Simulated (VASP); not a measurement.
KH, 4 atoms in the cell. Symmetry: I4/mmm, No. 139, tetragonal system. The conventional cell has a = 3.907 Å, b = 3.907 Å, c = 5.780 Å, α = 90.00°, β = 90.00°, γ = 90.00°. K (site symmetry 4/mmm) has 6 H at 2.76 to 2.89 Å as nearest neighbours. H (site symmetry 4/mmm) is surrounded by 6 K at 2.76 to 2.89 Å. The cell comes from a database or a generator and needn't be the stable form of this composition. The cell isn't the ideal one: biaxial strain in the a-b plane, c and atoms relaxed: -3.0 %.

```yaml
Program: VASP 6.6.1
Task: single point
Functional: PBE
Potentials_or_basis: VASP PAW PBE potentials, release 64 (K_sv, H)
Cutoff: 520 eV
k_mesh: 6 × 6 × 4
Occupations: gaussian, width 0.02 eV
Spin: no spin polarisation
Dipole_correction: no
Further_INCAR_settings: ALGO = Normal; EDIFF = 1e-06; NBANDS = 18
```

Potentials or basis: VASP PAW PBE potentials, release 64 (K_sv, H).

The run is started by

```bash
$ cat potpaw_PBE.64/K_sv/POTCAR potpaw_PBE.64/H/POTCAR > POTCAR
$ mpirun -np 1 vasp_std > vasp.out
```

Hardware: 1 thread of Intel(R) Xeon(R) Platinum 8559C (Emerald Rapids), with other jobs on the host.

Estimate the wall time of this run.

Wall time 32 s on 1 thread of Intel(R) Xeon(R) Platinum 8559C (Emerald Rapids), on a shared host, peak memory 0.2 GiB. Counts: scf iterations 14, k points 30.
